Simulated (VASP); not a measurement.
LiRh:

```
CELL_PARAMETERS angstrom
2.65230 0.00000 0.00000
-1.32615 2.29696 0.00000
0.00000 0.00000 4.32660
ATOMIC_POSITIONS crystal
Rh 0.66667 0.33333 0.00000
Li 0.00000 0.00000 0.50000
```

The cell comes from a database or a generator and needn't be the stable form of this composition.

* Program: VASP 6.6.1
* Task: relaxation of cell and atoms
* Functional: PBEsol
* Potentials or basis: VASP PAW PBE potentials, release 64 (Rh_pv, Li_sv)
* Cutoff: 600 eV
* k mesh: 11 × 11 × 6
* Occupations: fermi-dirac, width 0.05 eV
* Spin: no spin polarisation

At the start: pressure -2.9 GPa; volume 13.18 Å³/atom.

Task: Where does the relaxation end?

Result: Over 3 steps the energy falls by 3.3 meV/atom and the volume is 12.90 Å³/atom (-2.1 %); space group P-6m2 (No. 187, to 0.05 Å).

The path:
```csv
step,energy change (eV),largest force (eV/Å),pressure (GPa),volume (Å³)
1,0.0000,0.0000,-2.94,26.36
2,-0.0036,0.0000,2.19,25.45
3,-0.0067,0.0000,0.02,25.81
```

Final structure:
```
Rh Li
1.0
     2.62668    0.00000    0.00000
    -1.31334    2.27477    0.00000
     0.00000    0.00000    4.31921
Rh Li
1 1
Direct
  0.66667 0.33333 0.00000
  0.00000 0.00000 0.50000
```

Caveat: the cutoff is under 1.25 times the usual one of these potentials, so pressure, stress and relaxed cells hold a basis-set (Pulay) error; the PAW data sets were made with another functional, which shifts forces and pressure a little.

Run time: the PBEsol cell relaxation behind this (2 atoms in its input) took 85 s on one MPI rank of Intel Xeon Platinum 8375C (Ice Lake). The command was `mpirun -np 1 vasp_std > vasp.out`. The host was shared with other jobs, which can slow a run.
